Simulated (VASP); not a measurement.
# Ti2Ag (I4/mmm) in VASP: further runs

Ti2Ag is run at these levels: PBEsol; tasks: single point.

Program: VASP 6.6.1. These are calculated values, not measurements. Logs are shortened: lines on timing, memory, paths and dates and some standing lists are left out, and cuts for length are marked.

## (1) The cell of the first run

It takes space group I4/mmm (No. 139, tetragonal). Conventional cell: a = 2.984 Å, b = 2.984 Å, c = 11.339 Å, α = 90.00°, β = 90.00°, γ = 90.00°. Ti (site symmetry 4mm) has 9 Ti at 2.77 to 3.87 Å and 5 Ag at 2.86 to 3.73 Å within 3.9 Å. Ag (site symmetry 4/mmm) has 10 Ti at 2.86 to 3.73 Å and 4 Ag at 2.98 Å within 3.8 Å.

## (2) Single point, PBEsol (biaxial strain in the a-b plane: +3.0 %, then relaxed in part)

INCAR reads:

```
SYSTEM = Ti2Ag
  ALGO = Normal
  EDIFF = 1E-6
  ENCUT = 630
  GGA = PS
  GGA_COMPAT = .FALSE.
  ISIF = 2
  ISMEAR = 0
  LASPH = .TRUE.
  LCHARG = .TRUE.
  LELF = .TRUE.
  LREAL = .FALSE.
  LVHAR = .TRUE.
  LWAVE = .FALSE.
  NBANDS = 52
  NELM = 120
  PREC = Accurate
  SIGMA = 0.1
```

KPOINTS reads:

```
k-points
0
G
  12 12 4
  0 0 0
```

POSCAR reads:

```
Ti2Ag
1.0
    2.9835185287      0.0000000000      0.0000000000
    0.0000000000      2.9835185287      0.0000000000
    0.0000000000      0.0000000000     11.3387436029
Ti Ag
4 2
Direct
    0.0000000000      0.0000000000      0.3293103137
    0.5000000000      0.5000000000      0.1706896863
    0.5000000000      0.5000000000      0.8293103137
    0.0000000000      0.0000000000      0.6706896863
    0.0000000000      0.0000000000      0.0000000000
    0.5000000000      0.5000000000      0.5000000000
```

Potentials or basis: VASP PAW PBE potentials, release 64 (Ti_sv, Ag_sv_GW).

On the command line:

```sh
$ cat potpaw_PBE.64/Ti_sv/POTCAR potpaw_PBE.64/Ag_sv_GW/POTCAR > POTCAR
$ mpirun -np 1 vasp_std > vasp.out
```

OUTCAR:

```text
SYSTEM = Ti2Ag
   EDIFF = 1E-6
   ENCUT = 630
   GGA = PS
   ISIF = 2
   ISMEAR = 0
   LASPH = .TRUE.
   LREAL = .FALSE.
   NELM = 120
   PREC = Accurate

 ion  position               nearest neighbor table
   1  0.000  0.000  0.329-   2 2.77   2 2.77   2 2.77   2 2.77
   2  0.500  0.500  0.171-   1 2.77   1 2.77   1 2.77   1 2.77
   3  0.500  0.500  0.829-   4 2.77   4 2.77   4 2.77   4 2.77
   4  0.000  0.000  0.671-   3 2.77   3 2.77   3 2.77   3 2.77
   5  0.000  0.000  0.000-
   6  0.500  0.500  0.500-

  LATTYP: Found a simple tetragonal cell.
 ALAT       =     2.9835185287
 C/A-ratio  =     3.8004602599

  Lattice vectors:

 A1 = (   2.9835185287,   0.0000000000,   0.0000000000)
 A2 = (   0.0000000000,   2.9835185287,   0.0000000000)
 A3 = (   0.0000000000,   0.0000000000,  11.3387436029)

Analysis of symmetry for initial positions (statically):
=====================================================================
 Subroutine PRICEL returns following result:

  LATTYP: Found a body centered tetragonal cell.
 ALAT       =     2.9835185287
 C/A-ratio  =     3.8004602599

  Lattice vectors:

 A1 = (  -1.4917592643,   1.4917592643,   5.6693718015)
 A2 = (   1.4917592644,  -1.4917592644,   5.6693718014)
 A3 = (   1.4917592643,   1.4917592644,  -5.6693718015)

   2 primitive cells build up your supercell.

 Routine SETGRP: Setting up the symmetry group for a
 simple tetragonal supercell.

 Subroutine GETGRP returns: Found 16 space group operations
 (whereof 16 operations were pure point group operations)
 out of a pool of 16 trial point group operations.

The static configuration has the point symmetry D_4h.

Analysis of symmetry for dynamics (positions and initial velocities):
=====================================================================
 Subroutine PRICEL returns following result:

  LATTYP: Found a body centered tetragonal cell.
 ALAT       =     2.9835185287
 C/A-ratio  =     3.8004602599

  Lattice vectors:

 A1 = (  -1.4917592643,   1.4917592643,   5.6693718015)
 A2 = (   1.4917592644,  -1.4917592644,   5.6693718014)
 A3 = (   1.4917592643,   1.4917592644,  -5.6693718015)

   2 primitive cells build up your supercell.

 Routine SETGRP: Setting up the symmetry group for a
 simple tetragonal supercell.

 Subroutine GETGRP returns: Found 16 space group operations
 (whereof 16 operations were pure point group operations)
 out of a pool of 16 trial point group operations.

The dynamic configuration has the point symmetry D_4h.

 Subroutine INISYM returns: Found 16 space group operations
 (whereof 16 operations are pure point group operations),
 and found     2 'primitive' translations

----------------------------------------------------------------------------------------

                                     Primitive cell

  volume of cell :      50.4652

  direct lattice vectors                    reciprocal lattice vectors
    -1.491759264  1.491759264  5.669371801     0.000000000  0.335174724  0.088193193
     1.491759264 -1.491759264  5.669371801     0.335174724  0.000000000  0.088193193
     1.491759264  1.491759264 -5.669371801     0.335174724  0.335174724 -0.000000000

  length of vectors
     6.049170855  6.049170855  6.049170855     0.346583518  0.346583518  0.474008641

  position of ions in fractional coordinates (direct lattice)
     0.329310314  0.329310314  1.000000000
     0.670689686  0.670689686  1.000000000
     0.000000000  0.000000000  0.000000000

  ion indices of the primitive-cell ions
   primitive index   ion index
                 1           1
                 2           4
                 3           5

----------------------------------------------------------------------------------------

 KPOINTS: k-points

Automatic generation of k-mesh.
 Grid dimensions read from file:
 generate k-points for:   12   12    4

 Generating k-lattice:

  Cartesian coordinates                     Fractional coordinates (reciprocal lattice)
     0.027931227  0.000000000  0.000000000     0.083333333  0.000000000  0.000000000
     0.000000000  0.027931227  0.000000000     0.000000000  0.083333333  0.000000000
     0.000000000  0.000000000  0.022048298     0.000000000  0.000000000  0.250000000

  Length of vectors
     0.027931227  0.027931227  0.022048298

  Shift w.r.t. Gamma in fractional coordinates (k-lattice)
     0.000000000  0.000000000  0.000000000

 Subroutine IBZKPT returns following result:
 ===========================================

 Found     84 irreducible k-points:

 Following reciprocal coordinates:
            Coordinates               Weight
  0.000000  0.000000  0.000000      1.000000
  0.083333  0.000000  0.000000      4.000000
  0.166667  0.000000  0.000000      4.000000
  0.250000  0.000000  0.000000      4.000000
  0.333333  0.000000  0.000000      4.000000
  0.416667  0.000000  0.000000      4.000000
[... 16 lines left out ...]
  0.333333  0.333333  0.000000      4.000000
  0.416667  0.333333  0.000000      8.000000
 [... further k-points ...]
   k-points           NKPTS =     84   k-points in BZ     NKDIM =     84   number of bands    NBANDS=     52
   number of dos      NEDOS =    301   number of ions     NIONS =      6
   total plane-waves  NPLWV =  55296
   dimension x,y,z NGX =    24 NGY =   24 NGZ =   96
   dimension x,y,z NGXF=    48 NGYF=   48 NGZF=  192
   ions per type =               4   2
   NGX,Y,Z   is equivalent  to a cutoff of  13.37, 13.37, 14.08 a.u.
   NGXF,Y,Z  is equivalent  to a cutoff of  26.75, 26.75, 28.15 a.u.
 SYSTEM =  Ti2Ag
   PREC   = accura    normal or accurate (medium, high low for compatibility)
   ISTART =      0    job   : 0-new  1-cont  2-samecut
   ICHARG =      2    charge: 1-file 2-atom 10-const
   ISPIN  =      1    spin polarized calculation?
   LNONCOLLINEAR =      F non collinear calculations
   LSORBIT =      F    spin-orbit coupling
   LASPH  =      T    aspherical Exc in radial PAW
   ENCUT  =  630.0 eV  46.30 Ry    6.80 a.u.   6.11  6.11 23.21*2*pi/ulx,y,z
   NELM   =    120;   NELMIN=  2; NELMDL= -5     # of ELM steps
   EDIFF  = 0.1E-05   stopping-criterion for ELM
   LREAL  =      F    real-space projection
   EDIFFG = 0.1E-04   stopping-criterion for IOM
   NSW    =      0    number of steps for IOM
   IBRION =     -1    ionic relax: 0-MD 1-quasi-New 2-CG
   NFREE  =      0    steps in history (QN), initial steepest desc. (CG)
   ISIF   =      2    stress and relaxation
   ISYM   =      2    0-nonsym 1-usesym 2-fastsym
   POTIM  = 0.5000    time-step for ionic-motion
   TEBEG  =    0.0;   TEEND  =   0.0 temperature during run
   PSTRESS=    0.0 pullay stress
   NELECT =      86.0000    total number of electrons
   NUPDOWN=      -1.0000    fix difference up-down
   EMIN   =  10.00;   EMAX   =-10.00  energy-range for DOS
   EFERMI =   0.00;   METHOD = LEGACY
   ISMEAR =     0;   SIGMA  =   0.10  broadening in eV -4-tet -1-fermi 0-gaus
   EFERMI_NEDOS =   21; number of points for ismear=-14 and -15
   IALGO  =     38    algorithm
   IMIX   =      4    mixing-type and parameters
     AMIX     =   0.40;   BMIX     =  1.00
     AMIX_MAG =   1.60;   BMIX_MAG =  1.00
  volume/ion in A,a.u.               =      16.82       113.52
  Fermi-wavevector in a.u.,A,eV,Ry     =   1.552030  2.932912 32.773684  2.408798
  Thomas-Fermi vector in A             =   2.656464
   LORBIT       =      0    0 simple, 1 ext, 2 COOP (PROOUT), +10 PAW based schemes
   GGA     = PS    functional components
   LHFCALC =     F    Hartree Fock is set to
   AEXX    =    0.0000 exact exchange contribution
   IVDW    =     0    specifies the selected vdW correction
   LEPSILON=     F    determine dielectric tensor
   LRPA    =     F    only Hartree local field effects (RPA)
 non-spin polarized calculation
 Gauss-broadening in eV      SIGMA  =   0.10
  energy-cutoff  :      630.00
  volume of cell :      100.93
 maximum number of plane-waves:      3668
   NGX = 13   NGY = 13   NGZ = 47

 number of electron      85.9999958 magnetization

 Free energy of the ion-electron system (eV)
  ---------------------------------------------------
  ext. energy  EPLUGINS =         0.00000000
  ---------------------------------------------------
  free energy    TOTEN  =       -36.30835167 eV

  energy without entropy =      -36.29450043  energy(sigma->0) =      -36.30142605

 E-fermi :   8.3146     XC(G=0): -12.1461

 val. band max:        8.2965998251   @ k =   0.4167   0.4167   0.5000
 cond. band min:       8.3161297052   @ k =   0.4167   0.0833   0.5000
 fundamental gap:      0.0195298801
 Fermi energy:         8.3145829701

 k-point     1 :       0.0000    0.0000    0.0000
  band No.  band energies     occupation
      1     -84.3074      2.00000
      2     -84.3074      2.00000
      3     -48.4944      2.00000
      4     -48.4893      2.00000
      5     -48.3564      2.00000
      6     -48.3502      2.00000
[... 44 lines left out ...]
     51      10.3473      0.00000
     52      10.3843      0.00000

 k-point     2 :       0.0833    0.0000    0.0000
  band No.  band energies     occupation
      1     -84.3072      2.00000
      2     -84.3072      2.00000
      3     -48.4897      2.00000
      4     -48.4851      2.00000
      5     -48.3563      2.00000
      6     -48.3508      2.00000
[... 44 lines left out ...]
     51      10.1994      0.00000
     52      10.3190      0.00000

 k-point     3 :       0.1667    0.0000    0.0000
  band No.  band energies     occupation
      1     -84.3065      2.00000
      2     -84.3065      2.00000
      3     -48.4762      2.00000
      4     -48.4732      2.00000
      5     -48.3563      2.00000
      6     -48.3528      2.00000
[... 44 lines left out ...]
     51       9.9573      0.00000
     52       9.9616      0.00000
[... 1046 lines left out ...]
 k-point    23 :       0.3333    0.3333    0.0000
  band No.  band energies     occupation
      1     -84.3021      2.00000
      2     -84.3021      2.00000
      3     -48.3931      2.00000
      4     -48.3916      2.00000
      5     -48.3581      2.00000
      6     -48.3565      2.00000
[... 44 lines left out ...]
     51      10.2814      0.00000
     52      10.3526      0.00000

 k-point    24 :       0.4167    0.3333    0.0000
  band No.  band energies     occupation
      1     -84.3015      2.00000
      2     -84.3015      2.00000
      3     -48.3788      2.00000
      4     -48.3772      2.00000
      5     -48.3606      2.00000
      6     -48.3590      2.00000
[... 44 lines left out ...]
     51      10.3053      0.00000
     52      10.6178      0.00000

 [... further k-points ...]

------------------------ aborting loop because EDIFF is reached ----------------------------------------

  FORCE on cell =-STRESS in cart. coord.  units (eV):
  Direction    XX          YY          ZZ          XY          YZ          ZX
  --------------------------------------------------------------------------------------
  -------------------------------------------------------------------------------------
  Total       -1.5347838     -1.5347838     -0.1009180      0.0000000     -0.0000000      0.0000000
  in kB      -24.3632584    -24.3632584     -1.6019790      0.0000000     -0.0000000      0.0000000
  external PRESSURE =     -16.7761652 kB  Pullay stress =       0.0000000 kB

 VOLUME and BASIS-vectors are now :
 -----------------------------------------------------------------------------
  energy-cutoff  :      630.00
  volume of cell :      100.93
      direct lattice vectors                 reciprocal lattice vectors
     2.983518529  0.000000000  0.000000000     0.335174724  0.000000000  0.000000000
     0.000000000  2.983518529  0.000000000     0.000000000  0.335174724  0.000000000
     0.000000000  0.000000000 11.338743603     0.000000000  0.000000000  0.088193193

 POSITION                                       TOTAL-FORCE (eV/Angst)
 -----------------------------------------------------------------------------------
      0.00000      0.00000      3.73397         0.000000      0.000000     -0.012073
      1.49176      1.49176      1.93541        -0.000000      0.000000      0.012073
      1.49176      1.49176      9.40334         0.000000      0.000000     -0.012073
      0.00000      0.00000      7.60478        -0.000000      0.000000      0.012073
      0.00000      0.00000      0.00000         0.000000     -0.000000     -0.000000
      1.49176      1.49176      5.66937        -0.000000     -0.000000     -0.000000
 -----------------------------------------------------------------------------------
    total drift:                                0.000000     -0.000000      0.000000

  FREE ENERGIE OF THE ION-ELECTRON SYSTEM (eV)
  ---------------------------------------------------
  free  energy   TOTEN  =       -36.3083516655 eV

  energy  without entropy=      -36.2945004342  energy(sigma->0) =      -36.30142605
```

Wall time 11 min (1 thread of Intel Xeon Platinum 8259CL at 2.50GHz (Skylake/Cascade Lake), shared host); peak memory 0.6 GiB.

What came out:

```
Free energy            : -36.3084 eV
Pressure               : -1.7 GPa
Largest force          : 0.012 eV/Å
Band gap on the k mesh : zero (bands 43 and 44 overlap by 1.25 eV)
```

Forces on the atoms (eV/Å):
```
Ti   0.000  0.000 -0.012
Ti   0.000  0.000  0.012
Ti   0.000  0.000 -0.012
Ti   0.000  0.000  0.012
Ag   0.000  0.000  0.000
Ag   0.000  0.000  0.000
```

Levels at points of the mesh, in eV from the Fermi level:
| k point | band 39 | band 40 | band 41 | band 42 | band 43 | band 44 | band 45 | band 46 | band 47 | band 48 |
| --- | --- | --- | --- | --- | --- | --- | --- | --- | --- | --- |
| (0.00, 0.00, 0.00) | -1.65 | -1.46 | -1.16 | -1.00 | 0.27 | 0.48 | 0.81 | 0.81 | 1.11 | 1.11 |
| (0.50, 0.00, 0.00) | -1.59 | -1.59 | -0.50 | -0.50 | -0.43 | -0.43 | 0.62 | 0.62 | 0.64 | 0.64 |
| (0.50, 0.50, 0.00) | -1.49 | -1.49 | -0.86 | -0.86 | -0.39 | -0.39 | 1.54 | 1.54 | 2.25 | 2.25 |
| (0.00, 0.00, 0.50) | -1.56 | -1.56 | -1.07 | -1.07 | 0.38 | 0.38 | 0.93 | 0.93 | 0.93 | 0.93 |
| (0.50, 0.00, 0.50) | -1.24 | -1.24 | -0.96 | -0.96 | 0.01 | 0.01 | 0.58 | 0.58 | 0.59 | 0.59 |
| (0.50, 0.50, 0.50) | -1.33 | -1.33 | -1.33 | -1.33 | 0.47 | 0.47 | 0.47 | 0.47 | 2.29 | 2.29 |

Caveat: the cell differs from its parent crystal (biaxial strain in the a-b plane: +3.0 %, then relaxed in part); the PAW data sets were made with another functional, which shifts forces and pressure a little.

## (3) Single point, PBEsol (uniaxial strain along c: +1.5 %)

INCAR reads:

```
PREC     = Accurate       # precision mode
ENCUT    = 550            # plane-wave cutoff, eV
EDIFF    = 1E-6           # SCF threshold, eV
ISMEAR   = 0              # smearing method
SIGMA    = 0.1            # smearing width, eV
LREAL    = F              # projectors in reciprocal space
LASPH    = T              # aspherical terms in the spheres
NELM     = 300            # most SCF steps
ALGO     = All            # electronic algorithm
ISIF     = 2              # what is computed and relaxed
LWAVE    = F              # write WAVECAR
LCHARG   = T              # write CHGCAR
GGA      = PS             # functional
LVHAR    = T            
NBANDS   = 44             # bands
GGA_COMPAT= F            
ISEARCH  = 1            
KPAR     = 4
```

KPOINTS reads:

```
regular mesh
0
Gamma
  12 12 4
```

POSCAR reads:

```
Ti2Ag
1.0
    2.8857576016      0.0000000000      0.0000000000
    0.0000000000      2.8857576016      0.0000000000
    0.0000000000      0.0000000000     12.0439162874
Ti Ag
4 2
Direct
    0.0000000000      0.0000000000      0.3284316206
    0.5000000000      0.5000000000      0.1715683794
    0.5000000000      0.5000000000      0.8284316206
    0.0000000000      0.0000000000      0.6715683794
    0.0000000000      0.0000000000      0.0000000000
    0.5000000000      0.5000000000      0.5000000000
```

Potentials or basis: VASP PAW PBE potentials, release 64 (Ti_sv, Ag).

On the command line:

```sh
$ cat potpaw_PBE.64/Ti_sv/POTCAR potpaw_PBE.64/Ag/POTCAR > POTCAR
$ mpirun -np 4 vasp_std > vasp.out
```

OUTCAR:

```text
PREC = Accurate
   ENCUT = 550
   EDIFF = 1E-6
   ISMEAR = 0
   LREAL = F
   LASPH = T
   NELM = 300
   ISIF = 2
   GGA = PS

 ion  position               nearest neighbor table
   1  0.000  0.000  0.328-   2 2.78   2 2.78   2 2.78   2 2.78   6 2.90   6 2.90   6 2.90   6 2.90

   2  0.500  0.500  0.172-   1 2.78   1 2.78   1 2.78   1 2.78   5 2.90   5 2.90   5 2.90   5 2.90

   3  0.500  0.500  0.828-   4 2.78   4 2.78   4 2.78   4 2.78   5 2.90   5 2.90   5 2.90   5 2.90

   4  0.000  0.000  0.672-   3 2.78   3 2.78   3 2.78   3 2.78   6 2.90   6 2.90   6 2.90   6 2.90

   5  0.000  0.000  0.000-   2 2.90   3 2.90   2 2.90   3 2.90   2 2.90   3 2.90   2 2.90   3 2.90
[... 1355 lines left out ...]
  Total       -0.5881364     -0.5881364     -1.0506121      0.0000000      0.0000000      0.0000000
  in kB       -9.3950959     -9.3950959    -16.7828433      0.0000000      0.0000000      0.0000000
  external PRESSURE =     -11.8576784 kB  Pullay stress =       0.0000000 kB

 VOLUME and BASIS-vectors are now :
 -----------------------------------------------------------------------------
  energy-cutoff  :      550.00
  volume of cell :      100.30
      direct lattice vectors                 reciprocal lattice vectors
     2.885757602  0.000000000  0.000000000     0.346529452  0.000000000  0.000000000
     0.000000000  2.885757602  0.000000000     0.000000000  0.346529452  0.000000000
     0.000000000  0.000000000 12.043916287     0.000000000  0.000000000  0.083029471

 POSITION                                       TOTAL-FORCE (eV/Angst)
 -----------------------------------------------------------------------------------
      0.00000      0.00000      3.95560         0.000000     -0.000000     -0.085019
      1.44288      1.44288      2.06636        -0.000000     -0.000000      0.085019
      1.44288      1.44288      9.97756         0.000000      0.000000     -0.085019
      0.00000      0.00000      8.08831        -0.000000     -0.000000      0.085019
      0.00000      0.00000      0.00000        -0.000000      0.000000     -0.000000
      1.44288      1.44288      6.02196         0.000000      0.000000      0.000000
 -----------------------------------------------------------------------------------
    total drift:                                0.000000     -0.000000      0.000000

  FREE ENERGIE OF THE ION-ELECTRON SYSTEM (eV)
  ---------------------------------------------------
  free  energy   TOTEN  =       -40.4622123867 eV

  energy  without entropy=      -40.4395711752  energy(sigma->0) =      -40.45089178
```

stdout:

```text
POSCAR found type information on POSCAR TiAg
 POSCAR found :  2 types and       6 ions
 scaLAPACK will be used
 -----------------------------------------------------------------------------
|                                                                             |
|                                                                             |
[... 53 lines left out ...]
 gam= 0.591 trial= 0.611  step=  0.8548 mean=  0.6110
 gam= 0.808 g(H,U,f)=  0.250E-05 0.272E-06 0.280E-07 ort(H,U,f) =-0.236E-06-0.116E-06-0.359E-07
 gam= 0.808 trial= 0.635  step=  0.5111 mean=  0.6353
 gam= 0.521 g(H,U,f)=  0.137E-05 0.835E-07 0.238E-08 ort(H,U,f) = 0.388E-06-0.100E-06-0.268E-08
 gam= 0.521 trial= 0.623  step=  0.7872 mean=  0.6229
 final diagonalization occupied
```

It took 92 s on 4 MPI ranks of Intel Xeon 6975P-C (Granite Rapids), shared host; peak memory 0.78 GiB.

What came out:

* Free energy: -40.4622 eV
* Pressure: -1.2 GPa
* Largest force: 0.085 eV/Å
* Band gap on the k mesh: zero (bands 35 and 36 overlap by 1.38 eV)

Forces on the atoms (eV/Å):
```
Ti   0.000  0.000 -0.085
Ti   0.000  0.000  0.085
Ti   0.000  0.000 -0.085
Ti   0.000  0.000  0.085
Ag   0.000  0.000  0.000
Ag   0.000  0.000  0.000
```

Caveat: the cell differs from its parent crystal (uniaxial strain along c: +1.5 %); the PAW data sets were made with another functional, which shifts forces and pressure a little.

The gap in the log of VASP goes by the Fermi energy; the results here count the filled bands.